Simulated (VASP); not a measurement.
# Sb2Pd (Pa-3) in VASP: single point with PBEsol

Aim: the single point of Sb2Pd with PBEsol.

Program: VASP 6.6.1. These are calculated values, not measurements. Logs are shortened: lines on timing, memory, paths and dates and some standing lists are left out, and cuts for length are marked.

## 1. The cell of the first run

Symmetry: Pa-3, No. 205, cubic system. Conventional cell: a = 6.464 Å, b = 6.464 Å, c = 6.464 Å, α = 90.00°, β = 90.00°, γ = 90.00°. Within 3.7 Å of Sb (site symmetry 3) lie 3 Pd at 2.68 Å and 7 Sb at 2.85 to 3.60 Å. Within 3.5 Å of Pd (site symmetry -3) lie 6 Sb at 2.68 Å.

## 2. Single point, PBEsol

File INCAR:

```
  PREC = Accurate
  ENCUT = 520
  EDIFF = 1E-6
  ISMEAR = 0
  SIGMA = 0.1
  LREAL = False
  LASPH = True
  NELM = 80
  ALGO = Normal
  ISIF = 2
  LWAVE = False
  LCHARG = False
  GGA = PS
  NBANDS = 52
```

File KPOINTS:

```
regular mesh
0
Gamma
  6 6 6
```

File POSCAR:

```
Sb2Pd
1.0
    6.4642903384      0.0000000000      0.0000000000
    0.0000000000      6.4642903384      0.0000000000
    0.0000000000      0.0000000000      6.4642903384
Sb Pd
8 4
Direct
    0.3728730555      0.3728730555      0.3728730555
    0.1271269445      0.6271269445      0.8728730555
    0.8728730555      0.1271269445      0.6271269445
    0.6271269445      0.8728730555      0.1271269445
    0.6271269445      0.6271269445      0.6271269445
    0.8728730555      0.3728730555      0.1271269445
    0.1271269445      0.8728730555      0.3728730555
    0.3728730555      0.1271269445      0.8728730555
    0.0000000000      0.0000000000      0.0000000000
    0.5000000000      0.0000000000      0.5000000000
    0.5000000000      0.5000000000      0.0000000000
    0.0000000000      0.5000000000      0.5000000000
```

Potentials or basis: VASP PAW PBE potentials, release 64 (Sb, Pd).

On the command line:

```
$ cat potpaw_PBE.64/Sb/POTCAR potpaw_PBE.64/Pd/POTCAR > POTCAR
$ mpirun -np 1 vasp_std > vasp.out
```

OUTCAR:

```text
PREC = Accurate
   ENCUT = 520
   EDIFF = 1E-6
   ISMEAR = 0
   LREAL = False
   LASPH = True
   NELM = 80
   ISIF = 2
   GGA = PS

 ion  position               nearest neighbor table
   1  0.373  0.373  0.373-  10 2.68  11 2.68  12 2.68   5 2.85   6 3.60   7 3.60   8 3.60   8 3.60
                             7 3.60   6 3.60
   2  0.127  0.627  0.873-   9 2.68  11 2.68  12 2.68   6 2.85   5 3.60   7 3.60   8 3.60   7 3.60
                             8 3.60   5 3.60
   3  0.873  0.127  0.627-   9 2.68  10 2.68  12 2.68   7 2.85   6 3.60   5 3.60   8 3.60   6 3.60
                             5 3.60   8 3.60
   4  0.627  0.873  0.127-   9 2.68  10 2.68  11 2.68   8 2.85   6 3.60   7 3.60   5 3.60   5 3.60
                             6 3.60   7 3.60
   5  0.627  0.627  0.627-  10 2.68  11 2.68  12 2.68   1 2.85   2 3.60   3 3.60   4 3.60   4 3.60
                             3 3.60   2 3.60
   6  0.873  0.373  0.127-   9 2.68  11 2.68  12 2.68   2 2.85   1 3.60   3 3.60   4 3.60   3 3.60
                             4 3.60   1 3.60
   7  0.127  0.873  0.373-   9 2.68  10 2.68  12 2.68   3 2.85   2 3.60   1 3.60   4 3.60   2 3.60
                             1 3.60   4 3.60
   8  0.373  0.127  0.873-   9 2.68  10 2.68  11 2.68   4 2.85   2 3.60   3 3.60   1 3.60   1 3.60
                             2 3.60   3 3.60
   9  0.000  0.000  0.000-   2 2.68   3 2.68   4 2.68   6 2.68   7 2.68   8 2.68
  10  0.500  0.000  0.500-   1 2.68   3 2.68   4 2.68   5 2.68   7 2.68   8 2.68
  11  0.500  0.500  0.000-   1 2.68   2 2.68   4 2.68   5 2.68   6 2.68   8 2.68
  12  0.000  0.500  0.500-   1 2.68   2 2.68   3 2.68   5 2.68   6 2.68   7 2.68

  LATTYP: Found a simple cubic cell.
 ALAT       =     6.4642903384

  Lattice vectors:

 A1 = (   6.4642903384,   0.0000000000,   0.0000000000)
 A2 = (   0.0000000000,   6.4642903384,   0.0000000000)
 A3 = (   0.0000000000,   0.0000000000,   6.4642903384)

Analysis of symmetry for initial positions (statically):
=====================================================================
 Subroutine PRICEL returns:
 Original cell was already a primitive cell.

 Routine SETGRP: Setting up the symmetry group for a
 simple cubic supercell.

 Subroutine GETGRP returns: Found 24 space group operations
 (whereof  6 operations were pure point group operations)
 out of a pool of 48 trial point group operations.

The static configuration has the point symmetry S_6 .
 The point group associated with its full space group is T_h .

Analysis of symmetry for dynamics (positions and initial velocities):
=====================================================================
 Subroutine PRICEL returns:
 Original cell was already a primitive cell.

 Routine SETGRP: Setting up the symmetry group for a
 simple cubic supercell.

 Subroutine GETGRP returns: Found 24 space group operations
 (whereof  6 operations were pure point group operations)
 out of a pool of 48 trial point group operations.

The dynamic configuration has the point symmetry S_6 .
 The point group associated with its full space group is T_h .

 Subroutine INISYM returns: Found 24 space group operations
 (whereof  6 operations are pure point group operations),
 and found     1 'primitive' translations

----------------------------------------------------------------------------------------

                                     Primitive cell

  volume of cell :     270.1236

  direct lattice vectors                    reciprocal lattice vectors
     6.464290338  0.000000000  0.000000000     0.154696022  0.000000000  0.000000000
     0.000000000  6.464290338  0.000000000     0.000000000  0.154696022  0.000000000
     0.000000000  0.000000000  6.464290338     0.000000000  0.000000000  0.154696022

  length of vectors
     6.464290338  6.464290338  6.464290338     0.154696022  0.154696022  0.154696022

  position of ions in fractional coordinates (direct lattice)
     0.372873056  0.372873056  0.372873056
     0.127126944  0.627126944  0.872873056
     0.872873056  0.127126944  0.627126944
     0.627126944  0.872873056  0.127126944
[... 25 lines left out ...]

 KPOINTS: regular mesh

Automatic generation of k-mesh.
 Grid dimensions read from file:
 generate k-points for:    6    6    6

 Generating k-lattice:

  Cartesian coordinates                     Fractional coordinates (reciprocal lattice)
     0.025782670  0.000000000  0.000000000     0.166666667  0.000000000  0.000000000
     0.000000000  0.025782670  0.000000000     0.000000000  0.166666667  0.000000000
     0.000000000  0.000000000  0.025782670     0.000000000  0.000000000  0.166666667

  Length of vectors
     0.025782670  0.025782670  0.025782670

  Shift w.r.t. Gamma in fractional coordinates (k-lattice)
     0.000000000  0.000000000  0.000000000

 Subroutine IBZKPT returns following result:
 ===========================================

 Found     24 irreducible k-points:

 Following reciprocal coordinates:
            Coordinates               Weight
  0.000000  0.000000  0.000000      1.000000
  0.166667  0.000000  0.000000      6.000000
  0.333333  0.000000  0.000000      6.000000
  0.500000  0.000000  0.000000      3.000000
  0.166667  0.166667  0.000000     12.000000
  0.333333  0.166667  0.000000     12.000000
[... 16 lines left out ...]
  0.500000  0.500000  0.333333      6.000000
  0.500000  0.500000  0.500000      1.000000
   k-points           NKPTS =     24   k-points in BZ     NKDIM =     24   number of bands    NBANDS=     52
   number of dos      NEDOS =    301   number of ions     NIONS =     12
   total plane-waves  NPLWV = 110592
   dimension x,y,z NGX =    48 NGY =   48 NGZ =   48
   dimension x,y,z NGXF=    96 NGYF=   96 NGZF=   96
   ions per type =               8   4
   NGX,Y,Z   is equivalent  to a cutoff of  12.34, 12.34, 12.34 a.u.
   NGXF,Y,Z  is equivalent  to a cutoff of  24.69, 24.69, 24.69 a.u.
 SYSTEM =  unknown system
   PREC   = accura    normal or accurate (medium, high low for compatibility)
   ISTART =      0    job   : 0-new  1-cont  2-samecut
   ICHARG =      2    charge: 1-file 2-atom 10-const
   ISPIN  =      1    spin polarized calculation?
   LNONCOLLINEAR =      F non collinear calculations
   LSORBIT =      F    spin-orbit coupling
   LASPH  =      T    aspherical Exc in radial PAW
   ENCUT  =  520.0 eV  38.22 Ry    6.18 a.u.  12.02 12.02 12.02*2*pi/ulx,y,z
   NELM   =     80;   NELMIN=  2; NELMDL= -5     # of ELM steps
   EDIFF  = 0.1E-05   stopping-criterion for ELM
   LREAL  =      F    real-space projection
   EDIFFG = 0.1E-04   stopping-criterion for IOM
   NSW    =      0    number of steps for IOM
   IBRION =     -1    ionic relax: 0-MD 1-quasi-New 2-CG
   NFREE  =      0    steps in history (QN), initial steepest desc. (CG)
   ISIF   =      2    stress and relaxation
   ISYM   =      2    0-nonsym 1-usesym 2-fastsym
   POTIM  = 0.5000    time-step for ionic-motion
   TEBEG  =    0.0;   TEEND  =   0.0 temperature during run
   PSTRESS=    0.0 pullay stress
   NELECT =      80.0000    total number of electrons
   NUPDOWN=      -1.0000    fix difference up-down
   EMIN   =  10.00;   EMAX   =-10.00  energy-range for DOS
   EFERMI =   0.00;   METHOD = LEGACY
   ISMEAR =     0;   SIGMA  =   0.10  broadening in eV -4-tet -1-fermi 0-gaus
   EFERMI_NEDOS =   21; number of points for ismear=-14 and -15
   IALGO  =     38    algorithm
   IMIX   =      4    mixing-type and parameters
     AMIX     =   0.40;   BMIX     =  1.00
     AMIX_MAG =   1.60;   BMIX_MAG =  1.00
  volume/ion in A,a.u.               =      22.51       151.91
  Fermi-wavevector in a.u.,A,eV,Ry     =   1.091233  2.062130 16.201660  1.190788
  Thomas-Fermi vector in A             =   2.227474
   LORBIT       =      0    0 simple, 1 ext, 2 COOP (PROOUT), +10 PAW based schemes
   GGA     = PS    functional components
   LHFCALC =     F    Hartree Fock is set to
   AEXX    =    0.0000 exact exchange contribution
   IVDW    =     0    specifies the selected vdW correction
   LEPSILON=     F    determine dielectric tensor
   LRPA    =     F    only Hartree local field effects (RPA)
 non-spin polarized calculation
 Gauss-broadening in eV      SIGMA  =   0.10
  energy-cutoff  :      520.00
  volume of cell :      270.12
 maximum number of plane-waves:      7294
   NGX = 25   NGY = 25   NGZ = 25

 number of electron      79.9999975 magnetization

 Free energy of the ion-electron system (eV)
  ---------------------------------------------------
  ext. energy  EPLUGINS =         0.00000000
  ---------------------------------------------------
  free energy    TOTEN  =       -64.91432167 eV

  energy without entropy =      -64.89441387  energy(sigma->0) =      -64.90436777

 E-fermi :   8.7279     XC(G=0): -10.9675

 val. band max:        8.7233041033   @ k =   0.3333   0.1667   0.0000
 cond. band min:       8.7917106473   @ k =   0.1667   0.1667   0.0000
 fundamental gap:      0.0684065440
 Fermi energy:         8.7279085710

 k-point     1 :       0.0000    0.0000    0.0000
  band No.  band energies     occupation
      1      -3.5728      2.00000
      2      -1.3419      2.00000
      3      -1.3419      2.00000
      4      -1.3419      2.00000
      5      -0.1314      2.00000
      6      -0.1314      2.00000
[... 1309 lines left out ...]
     51      11.4851      0.00000
     52      11.4851      0.00000

------------------------ aborting loop because EDIFF is reached ----------------------------------------

  FORCE on cell =-STRESS in cart. coord.  units (eV):
  Direction    XX          YY          ZZ          XY          YZ          ZX
  --------------------------------------------------------------------------------------
  -------------------------------------------------------------------------------------
  Total       -0.1910988     -0.1910988     -0.1910988     -0.0000000     -0.0000000     -0.0000000
  in kB       -1.1334594     -1.1334594     -1.1334594     -0.0000000     -0.0000000     -0.0000000
  external PRESSURE =      -1.1334594 kB  Pullay stress =       0.0000000 kB

 VOLUME and BASIS-vectors are now :
 -----------------------------------------------------------------------------
  energy-cutoff  :      520.00
  volume of cell :      270.12
      direct lattice vectors                 reciprocal lattice vectors
     6.464290338  0.000000000  0.000000000     0.154696022  0.000000000  0.000000000
     0.000000000  6.464290338  0.000000000     0.000000000  0.154696022  0.000000000
     0.000000000  0.000000000  6.464290338     0.000000000  0.000000000  0.154696022

 POSITION                                       TOTAL-FORCE (eV/Angst)
 -----------------------------------------------------------------------------------
      2.41036      2.41036      2.41036        -0.016590     -0.016590     -0.016590
      0.82179      4.05393      5.64250         0.016590      0.016590     -0.016590
      5.64250      0.82179      4.05393        -0.016590      0.016590      0.016590
      4.05393      5.64250      0.82179         0.016590     -0.016590      0.016590
      4.05393      4.05393      4.05393         0.016590      0.016590      0.016590
      5.64250      2.41036      0.82179        -0.016590     -0.016590      0.016590
      0.82179      5.64250      2.41036         0.016590     -0.016590     -0.016590
      2.41036      0.82179      5.64250        -0.016590      0.016590     -0.016590
      0.00000      0.00000      0.00000        -0.000000      0.000000     -0.000000
      3.23215      0.00000      3.23215        -0.000000      0.000000     -0.000000
      3.23215      3.23215      0.00000        -0.000000      0.000000     -0.000000
      0.00000      3.23215      3.23215        -0.000000      0.000000     -0.000000
 -----------------------------------------------------------------------------------
    total drift:                                0.000000      0.000000     -0.000000

  FREE ENERGIE OF THE ION-ELECTRON SYSTEM (eV)
  ---------------------------------------------------
  free  energy   TOTEN  =       -64.9143216682 eV

  energy  without entropy=      -64.8944138655  energy(sigma->0) =      -64.90436777
```

Run time: 6.8 min. Hardware: 1 thread of Intel Xeon Platinum 8259CL at 2.50GHz (Skylake/Cascade Lake), shared host; peak memory 0.49 GiB.

What came out:

```
Free energy            : -64.9143 eV
Pressure               : -0.1 GPa
Largest force          : 0.029 eV/Å
Band gap on the k mesh : zero (bands 40 and 41 overlap by 0.55 eV)
```

Forces in eV/Å, atoms in the order of the input:
```
Sb  -0.017 -0.017 -0.017
Sb   0.017  0.017 -0.017
Sb  -0.017  0.017  0.017
Sb   0.017 -0.017  0.017
Sb   0.017  0.017  0.017
Sb  -0.017 -0.017  0.017
Sb   0.017 -0.017 -0.017
Sb  -0.017  0.017 -0.017
Pd   0.000  0.000  0.000
Pd   0.000  0.000  0.000
Pd   0.000  0.000  0.000
Pd   0.000  0.000  0.000
```

Levels at points of the mesh, in eV from the Fermi level:
```tsv
k point	band 36	band 37	band 38	band 39	band 40	band 41	band 42	band 43	band 44	band 45
(0.00, 0.00, 0.00)	-2.30	-1.24	-0.53	-0.53	-0.53	-0.26	-0.26	-0.26	0.91	2.65
(0.50, 0.00, 0.00)	-1.73	-1.28	-1.28	-0.63	-0.63	0.49	0.49	1.29	1.29	2.11
(0.50, 0.50, 0.00)	-1.69	-0.68	-0.68	-0.68	-0.68	1.52	1.52	1.52	1.52	1.72
(0.50, 0.50, 0.50)	-1.04	-0.44	-0.44	-0.44	-0.44	-0.35	-0.35	-0.35	-0.35	2.13
```

Caveat: the PAW data sets were made with another functional, which shifts forces and pressure a little; spin-orbit coupling is left out, which moves the levels of the heavy elements.
